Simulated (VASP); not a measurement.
# Cu3Pt (P1) in VASP: notebook

Runs on Cu3Pt. Level: LDA. Tasks: single point.

Program: VASP 6.6.1. These are calculated values, not measurements. Logs are shortened: lines on timing, memory, paths and dates and some standing lists are left out, and cuts for length are marked.

## Step 1: The cell of the first run

The typed cell holds 4 atoms: a = 3.710 Å, b = 3.710 Å, c = 3.710 Å, α = 90.00°, β = 90.00°, γ = 90.00°.

## Step 2: Single point, LDA

The input, INCAR:

```
  PREC = Accurate
  ENCUT = 600
  EDIFF = 1E-6
  ISMEAR = 1
  SIGMA = 0.1
  LREAL = False
  LASPH = True
  NELM = 120
  ALGO = Normal
  ISIF = 2
  LWAVE = False
  LCHARG = False
  NBANDS = 30
  GGA_COMPAT = False
```

The input, KPOINTS:

```
regular mesh
0
Gamma
  3 3 3
```

The input, POSCAR:

```
Cu3Pt
1.0
    3.7100000000      0.0000000000      0.0000000000
    0.0000000000      3.7100000000      0.0000000000
    0.0000000000      0.0000000000      3.7100000000
Cu Pt
3 1
Direct
    0.0140411257      0.4920746293      0.4794492173
    0.4886298011      0.0139194469      0.5015173910
    0.4934987658      0.4995287712      0.0015013516
    0.0012476732     -0.0017989901      0.0057108307
```

Potentials or basis: VASP PAW LDA potentials, release 64 (Cu, Pt).

Launch:

```bash
$ cat potpaw_LDA.64/Cu/POTCAR potpaw_LDA.64/Pt/POTCAR > POTCAR
$ mpirun -np 1 vasp_std > vasp.out
```

OUTCAR:

```text
PREC = Accurate
   ENCUT = 600
   EDIFF = 1E-6
   ISMEAR = 1
   LREAL = False
   LASPH = True
   NELM = 120
   ISIF = 2

 ion  position               nearest neighbor table
   1  0.014  0.492  0.479-   2 2.50   3 2.51   4 2.54   4 2.57   2 2.62   3 2.62   3 2.63   2 2.64
                             4 2.68   4 2.71   3 2.74   2 2.75
   2  0.489  0.014  0.502-   1 2.50   4 2.58   3 2.59   3 2.59   4 2.60   1 2.62   1 2.64   4 2.65
                             3 2.66   3 2.66   4 2.67   1 2.75
   3  0.493  0.500  0.002-   1 2.51   2 2.59   2 2.59   4 2.60   4 2.61   1 2.62   1 2.63   4 2.64
                             4 2.65   2 2.66   2 2.66   1 2.74
   4  0.001  0.998  0.006-   1 2.54   1 2.57   2 2.58   3 2.60   2 2.60   3 2.61   3 2.64   2 2.65
                             3 2.65   2 2.67   1 2.68   1 2.71

  LATTYP: Found a simple cubic cell.
 ALAT       =     3.7100000000

  Lattice vectors:

 A1 = (   3.7100000000,   0.0000000000,   0.0000000000)
 A2 = (   0.0000000000,   3.7100000000,   0.0000000000)
 A3 = (   0.0000000000,   0.0000000000,   3.7100000000)

Analysis of symmetry for initial positions (statically):
=====================================================================
 Subroutine PRICEL returns:
 Original cell was already a primitive cell.

 Routine SETGRP: Setting up the symmetry group for a
 simple cubic supercell.

 Subroutine GETGRP returns: Found  1 space group operations
 (whereof  1 operations were pure point group operations)
 out of a pool of 48 trial point group operations.

The static configuration has the point symmetry C_1 .

Analysis of symmetry for dynamics (positions and initial velocities):
=====================================================================
 Subroutine PRICEL returns:
 Original cell was already a primitive cell.

 Routine SETGRP: Setting up the symmetry group for a
 simple cubic supercell.

 Subroutine GETGRP returns: Found  1 space group operations
 (whereof  1 operations were pure point group operations)
 out of a pool of 48 trial point group operations.

The dynamic configuration has the point symmetry C_1 .

 Subroutine INISYM returns: Found  1 space group operations
 (whereof  1 operations are pure point group operations),
 and found     1 'primitive' translations

----------------------------------------------------------------------------------------

                                     Primitive cell

  volume of cell :      51.0648

  direct lattice vectors                    reciprocal lattice vectors
     3.710000000  0.000000000  0.000000000     0.269541779  0.000000000  0.000000000
     0.000000000  3.710000000  0.000000000     0.000000000  0.269541779  0.000000000
     0.000000000  0.000000000  3.710000000     0.000000000  0.000000000  0.269541779

  length of vectors
     3.710000000  3.710000000  3.710000000     0.269541779  0.269541779  0.269541779

  position of ions in fractional coordinates (direct lattice)
     0.014041126  0.492074629  0.479449217
     0.488629801  0.013919447  0.501517391
     0.493498766  0.499528771  0.001501352
     0.001247673  0.998201010  0.005710831

  ion indices of the primitive-cell ions
   primitive index   ion index
                 1           1
                 2           2
                 3           3
                 4           4

----------------------------------------------------------------------------------------

 KPOINTS: regular mesh

Automatic generation of k-mesh.
 Grid dimensions read from file:
 generate k-points for:    3    3    3

 Generating k-lattice:

  Cartesian coordinates                     Fractional coordinates (reciprocal lattice)
     0.089847260  0.000000000  0.000000000     0.333333333  0.000000000  0.000000000
     0.000000000  0.089847260  0.000000000     0.000000000  0.333333333  0.000000000
     0.000000000  0.000000000  0.089847260     0.000000000  0.000000000  0.333333333

  Length of vectors
     0.089847260  0.089847260  0.089847260

  Shift w.r.t. Gamma in fractional coordinates (k-lattice)
     0.000000000  0.000000000  0.000000000

 Subroutine IBZKPT returns following result:
 ===========================================

 Found     14 irreducible k-points:

 Following reciprocal coordinates:
            Coordinates               Weight
  0.000000  0.000000  0.000000      1.000000
  0.333333  0.000000  0.000000      2.000000
  0.000000  0.333333  0.000000      2.000000
  0.000000  0.000000  0.333333      2.000000
  0.333333  0.333333  0.000000      2.000000
  0.000000  0.333333  0.333333      2.000000
  0.333333  0.000000  0.333333      2.000000
 -0.333333  0.333333  0.000000      2.000000
 -0.333333  0.000000  0.333333      2.000000
  0.000000 -0.333333  0.333333      2.000000
  0.333333  0.333333  0.333333      2.000000
 -0.333333  0.333333  0.333333      2.000000
 -0.333333 -0.333333  0.333333      2.000000
  0.333333 -0.333333  0.333333      2.000000
   k-points           NKPTS =     14   k-points in BZ     NKDIM =     14   number of bands    NBANDS=     30
   number of dos      NEDOS =    301   number of ions     NIONS =      4
   total plane-waves  NPLWV =  27000
   dimension x,y,z NGX =    30 NGY =   30 NGZ =   30
   dimension x,y,z NGXF=    60 NGYF=   60 NGZF=   60
   ions per type =               3   1
   NGX,Y,Z   is equivalent  to a cutoff of  13.44, 13.44, 13.44 a.u.
   NGXF,Y,Z  is equivalent  to a cutoff of  26.89, 26.89, 26.89 a.u.
 SYSTEM =  unknown system
   PREC   = accura    normal or accurate (medium, high low for compatibility)
   ISTART =      0    job   : 0-new  1-cont  2-samecut
   ICHARG =      2    charge: 1-file 2-atom 10-const
   ISPIN  =      1    spin polarized calculation?
   LNONCOLLINEAR =      F non collinear calculations
   LSORBIT =      F    spin-orbit coupling
   LASPH  =      T    aspherical Exc in radial PAW
   ENCUT  =  600.0 eV  44.10 Ry    6.64 a.u.   7.41  7.41  7.41*2*pi/ulx,y,z
   NELM   =    120;   NELMIN=  2; NELMDL= -5     # of ELM steps
   EDIFF  = 0.1E-05   stopping-criterion for ELM
   LREAL  =      F    real-space projection
   EDIFFG = 0.1E-04   stopping-criterion for IOM
   NSW    =      0    number of steps for IOM
   IBRION =     -1    ionic relax: 0-MD 1-quasi-New 2-CG
   NFREE  =      0    steps in history (QN), initial steepest desc. (CG)
   ISIF   =      2    stress and relaxation
   ISYM   =      2    0-nonsym 1-usesym 2-fastsym
   POTIM  = 0.5000    time-step for ionic-motion
   TEBEG  =    0.0;   TEEND  =   0.0 temperature during run
   PSTRESS=    0.0 pullay stress
   NELECT =      43.0000    total number of electrons
   NUPDOWN=      -1.0000    fix difference up-down
   EMIN   =  10.00;   EMAX   =-10.00  energy-range for DOS
   EFERMI =   0.00;   METHOD = LEGACY
   ISMEAR =     1;   SIGMA  =   0.10  broadening in eV -4-tet -1-fermi 0-gaus
   EFERMI_NEDOS =   21; number of points for ismear=-14 and -15
   IALGO  =     38    algorithm
   IMIX   =      4    mixing-type and parameters
     AMIX     =   0.40;   BMIX     =  1.00
     AMIX_MAG =   1.60;   BMIX_MAG =  1.00
  volume/ion in A,a.u.               =      12.77        86.15
  Fermi-wavevector in a.u.,A,eV,Ry     =   1.545932  2.921388 32.516645  2.389906
  Thomas-Fermi vector in A             =   2.651240
   LORBIT       =      0    0 simple, 1 ext, 2 COOP (PROOUT), +10 PAW based schemes
   GGA     = CA    functional components
   LHFCALC =     F    Hartree Fock is set to
   AEXX    =    0.0000 exact exchange contribution
   IVDW    =     0    specifies the selected vdW correction
   LEPSILON=     F    determine dielectric tensor
   LRPA    =     F    only Hartree local field effects (RPA)
 non-spin polarized calculation
 Methfessel and Paxton  Order N= 1 SIGMA  =   0.10
  energy-cutoff  :      600.00
  volume of cell :       51.06
 maximum number of plane-waves:      1743
 NGX is ok and might be reduce to    30
   NGX = 15   NGY = 15   NGZ = 15

 number of electron      43.0000013 magnetization

 Free energy of the ion-electron system (eV)
  ---------------------------------------------------
  ext. energy  EPLUGINS =         0.00000000
  ---------------------------------------------------
  free energy    TOTEN  =       -21.92269888 eV

  energy without entropy =      -21.91099776  energy(sigma->0) =      -21.91879851

 E-fermi :   8.3634     XC(G=0): -13.1955

 val. band max:        8.3511359113   @ k =   0.0000   0.3333   0.3333
 cond. band min:       9.2919093492   @ k =   0.0000   0.3333   0.3333
 fundamental gap:      0.9407734379
 Fermi energy:         8.3634278519

 k-point     1 :       0.0000    0.0000    0.0000
  band No.  band energies     occupation
      1      -1.2134      2.00000
      2       2.5401      2.00000
      3       2.5503      2.00000
      4       3.3685      2.00000
      5       3.3934      2.00000
      6       3.3978      2.00000
[... 22 lines left out ...]
     29      19.6125      0.00000
     30      19.6366      0.00000

 k-point     2 :       0.3333    0.0000    0.0000
  band No.  band energies     occupation
      1       0.0959      2.00000
      2       2.6834      2.00000
      3       3.0714      2.00000
      4       3.7097      2.00000
      5       3.8431      2.00000
      6       3.8673      2.00000
[... 22 lines left out ...]
     29      18.2508      0.00000
     30      19.2198      0.00000

 k-point     3 :       0.0000    0.3333    0.0000
  band No.  band energies     occupation
      1       0.0992      2.00000
      2       2.6818      2.00000
      3       3.0841      2.00000
      4       3.7186      2.00000
      5       3.8390      2.00000
      6       3.8585      2.00000
[... 22 lines left out ...]
     29      18.2537      0.00000
     30      19.2367      0.00000

 k-point     4 :       0.0000    0.0000    0.3333
  band No.  band energies     occupation
      1       0.0956      2.00000
      2       2.6817      2.00000
      3       3.0765      2.00000
      4       3.7050      2.00000
      5       3.8499      2.00000
      6       3.8657      2.00000
[... 22 lines left out ...]
     29      18.2519      0.00000
     30      19.2371      0.00000

 k-point     5 :       0.3333    0.3333    0.0000
  band No.  band energies     occupation
      1       1.2689      2.00000
      2       3.0786      2.00000
      3       3.6032      2.00000
      4       3.9287      2.00000
      5       3.9839      2.00000
      6       4.0980      2.00000
[... 22 lines left out ...]
     29      19.7414      0.00000
     30      20.2008      0.00000

 k-point     6 :       0.0000    0.3333    0.3333
  band No.  band energies     occupation
      1       1.2699      2.00000
      2       3.0806      2.00000
      3       3.5959      2.00000
      4       3.9537      2.00000
      5       3.9755      2.00000
      6       4.0966      2.00000
[... 22 lines left out ...]
     29      19.7057      0.00000
     30      20.1792      0.00000

 k-point     7 :       0.3333    0.0000    0.3333
  band No.  band energies     occupation
      1       1.2681      2.00000
      2       3.0727      2.00000
      3       3.6081      2.00000
      4       3.9473      2.00000
      5       3.9757      2.00000
      6       4.1102      2.00000
[... 22 lines left out ...]
     29      19.6983      0.00000
     30      20.1957      0.00000

 k-point     8 :      -0.3333    0.3333    0.0000
  band No.  band energies     occupation
      1       1.2692      2.00000
      2       3.0778      2.00000
      3       3.5932      2.00000
      4       3.9128      2.00000
      5       3.9983      2.00000
      6       4.1253      2.00000
[... 22 lines left out ...]
     29      19.7434      0.00000
     30      20.1957      0.00000

 k-point     9 :      -0.3333    0.0000    0.3333
  band No.  band energies     occupation
      1       1.2650      2.00000
      2       3.0822      2.00000
      3       3.5928      2.00000
      4       3.9301      2.00000
      5       3.9880      2.00000
      6       4.1357      2.00000
[... 22 lines left out ...]
     29      19.6627      0.00000
     30      20.1652      0.00000

 k-point    10 :       0.0000   -0.3333    0.3333
  band No.  band energies     occupation
      1       1.2692      2.00000
      2       3.0798      2.00000
      3       3.5947      2.00000
      4       3.9410      2.00000
      5       3.9806      2.00000
      6       4.1122      2.00000
[... 22 lines left out ...]
     29      19.7216      0.00000
     30      20.1827      0.00000

 k-point    11 :       0.3333    0.3333    0.3333
  band No.  band energies     occupation
      1       1.9563      2.00000
      2       2.9451      2.00000
      3       2.9551      2.00000
      4       3.4987      2.00000
      5       4.5528      2.00000
      6       4.5765      2.00000
[... 22 lines left out ...]
     29      23.1248      0.00000
     30      23.1264      0.00000

 k-point    12 :      -0.3333    0.3333    0.3333
  band No.  band energies     occupation
      1       1.9562      2.00000
      2       2.9326      2.00000
      3       2.9484      2.00000
      4       3.5326      2.00000
      5       4.5582      2.00000
      6       4.5712      2.00000
[... 22 lines left out ...]
     29      23.1342      0.00000
     30      23.1702      0.00000

 k-point    13 :      -0.3333   -0.3333    0.3333
  band No.  band energies     occupation
      1       1.9554      2.00000
      2       2.9280      2.00000
      3       2.9515      2.00000
      4       3.5294      2.00000
      5       4.5406      2.00000
      6       4.5756      2.00000
[... 22 lines left out ...]
     29      23.1224      0.00000
     30      23.1423      0.00000

 k-point    14 :       0.3333   -0.3333    0.3333
  band No.  band energies     occupation
      1       1.9562      2.00000
      2       2.9318      2.00000
      3       2.9549      2.00000
      4       3.5264      2.00000
      5       4.5371      2.00000
      6       4.5835      2.00000
[... 22 lines left out ...]
     29      23.1243      0.00000
     30      23.1444      0.00000

------------------------ aborting loop because EDIFF is reached ----------------------------------------

  FORCE on cell =-STRESS in cart. coord.  units (eV):
  Direction    XX          YY          ZZ          XY          YZ          ZX
  --------------------------------------------------------------------------------------
  -------------------------------------------------------------------------------------
  Total       -3.3354520     -3.2182885     -3.3028470     -0.0893391      0.0896881     -0.0444030
  in kB     -104.6510407   -100.9749913   -103.6280466     -2.8030476      2.8139976     -1.3931618
  external PRESSURE =    -103.0846929 kB  Pullay stress =       0.0000000 kB

 VOLUME and BASIS-vectors are now :
 -----------------------------------------------------------------------------
  energy-cutoff  :      600.00
  volume of cell :       51.06
      direct lattice vectors                 reciprocal lattice vectors
     3.710000000  0.000000000  0.000000000     0.269541779  0.000000000  0.000000000
     0.000000000  3.710000000  0.000000000     0.000000000  0.269541779  0.000000000
     0.000000000  0.000000000  3.710000000     0.000000000  0.000000000  0.269541779

 POSITION                                       TOTAL-FORCE (eV/Angst)
 -----------------------------------------------------------------------------------
      0.05209      1.82560      1.77876        -0.361139      0.286046      0.631182
      1.81282      0.05164      1.86063         0.428121     -0.280639      0.114789
      1.83088      1.85325      0.00557         0.315932      0.095846     -0.176628
      0.00463      3.70333      0.02119        -0.382914     -0.101253     -0.569343
 -----------------------------------------------------------------------------------
    total drift:                                0.000563      0.000837      0.000047

  FREE ENERGIE OF THE ION-ELECTRON SYSTEM (eV)
  ---------------------------------------------------
  free  energy   TOTEN  =       -21.9226988825 eV

  energy  without entropy=      -21.9109977566  energy(sigma->0) =      -21.91879851
```

Run time: 27 s. Hardware: 1 thread of Intel Xeon 8259CL, shared host; peak memory 0.16 GiB.

Results:

| Item | Value |
| --- | --- |
| Free energy | -21.9227 eV |
| Pressure | -10.3 GPa |
| Largest force | 0.781 eV/Å |
| Band gap on the k mesh | zero (an odd number of electrons rules out a gap without spin polarisation) |

Forces in eV/Å, atoms in the order of the input:
```
Cu  -0.361  0.286  0.631
Cu   0.428 -0.281  0.115
Cu   0.316  0.096 -0.177
Pt  -0.383 -0.101 -0.569
```

Caveat: the k points lie up to 0.56 Å⁻¹ apart, too coarse for converged energies and pressures of a metal; spin-orbit coupling is left out, which moves the levels of the heavy elements.

## Step 3: Single point, LDA

The input, INCAR:

```
ALGO = Normal ; EDIFF = 1E-6
ENCUT = 600 ; GGA_COMPAT = F
ISIF = 2 ; ISMEAR = 1
LASPH = T ; LCHARG = F
LREAL = F ; LWAVE = F
NBANDS = 30 ; NELM = 120
PREC = Accurate ; SIGMA = 0.1
```

The input, KPOINTS:

```
k-points
0
Gamma
  3 3 3
```

The input, POSCAR:

```
Cu3Pt
1.0
    3.7100000000      0.0000000000      0.0000000000
    0.0000000000      3.7100000000      0.0000000000
    0.0000000000      0.0000000000      3.7100000000
Cu Pt
3 1
Direct
    0.0151458627      0.4914658442      0.4778524535
    0.4877609741      0.0150286340      0.5016653566
    0.4930149495      0.4995073400      0.0015942933
    0.0013284257     -0.0019550076      0.0061524837
```

Potentials or basis: VASP PAW LDA potentials, release 64 (Cu, Pt).

Launch:

```bash
$ cat potpaw_LDA.64/Cu/POTCAR potpaw_LDA.64/Pt/POTCAR > POTCAR
$ mpirun -np 1 vasp_std > vasp.out
```

Wall time 33 s (1 thread of Intel Xeon 8259CL, shared host); peak memory 0.16 GiB.

The run converged. Its results:

- Free energy: -21.9123 eV
- Pressure: -10.2 GPa
- Largest force: 0.846 eV/Å
- Band gap on the k mesh: zero (an odd number of electrons rules out a gap without spin polarisation)

Forces on the atoms (eV/Å):
```
Cu  -0.393  0.311  0.682
Cu   0.463 -0.305  0.123
Cu   0.342  0.103 -0.191
Pt  -0.412 -0.109 -0.614
```

Stress tensor (GPa, compression positive):
```
-10.34  -0.33  -0.16
 -0.33  -9.91   0.33
 -0.16   0.33 -10.22
```

Levels at points of the mesh, in eV from the Fermi level:
```
           k point  band 20  band 21  band 22  band 23  band 24  band 25
(0.00, 0.00, 0.00)    -0.54    -0.53     1.52     1.54     1.55     6.74
```

Caveat: the k points lie up to 0.56 Å⁻¹ apart, too coarse for converged energies and pressures of a metal; spin-orbit coupling is left out, which moves the levels of the heavy elements.

The gap in the log of VASP goes by the Fermi energy; the results here count the filled bands.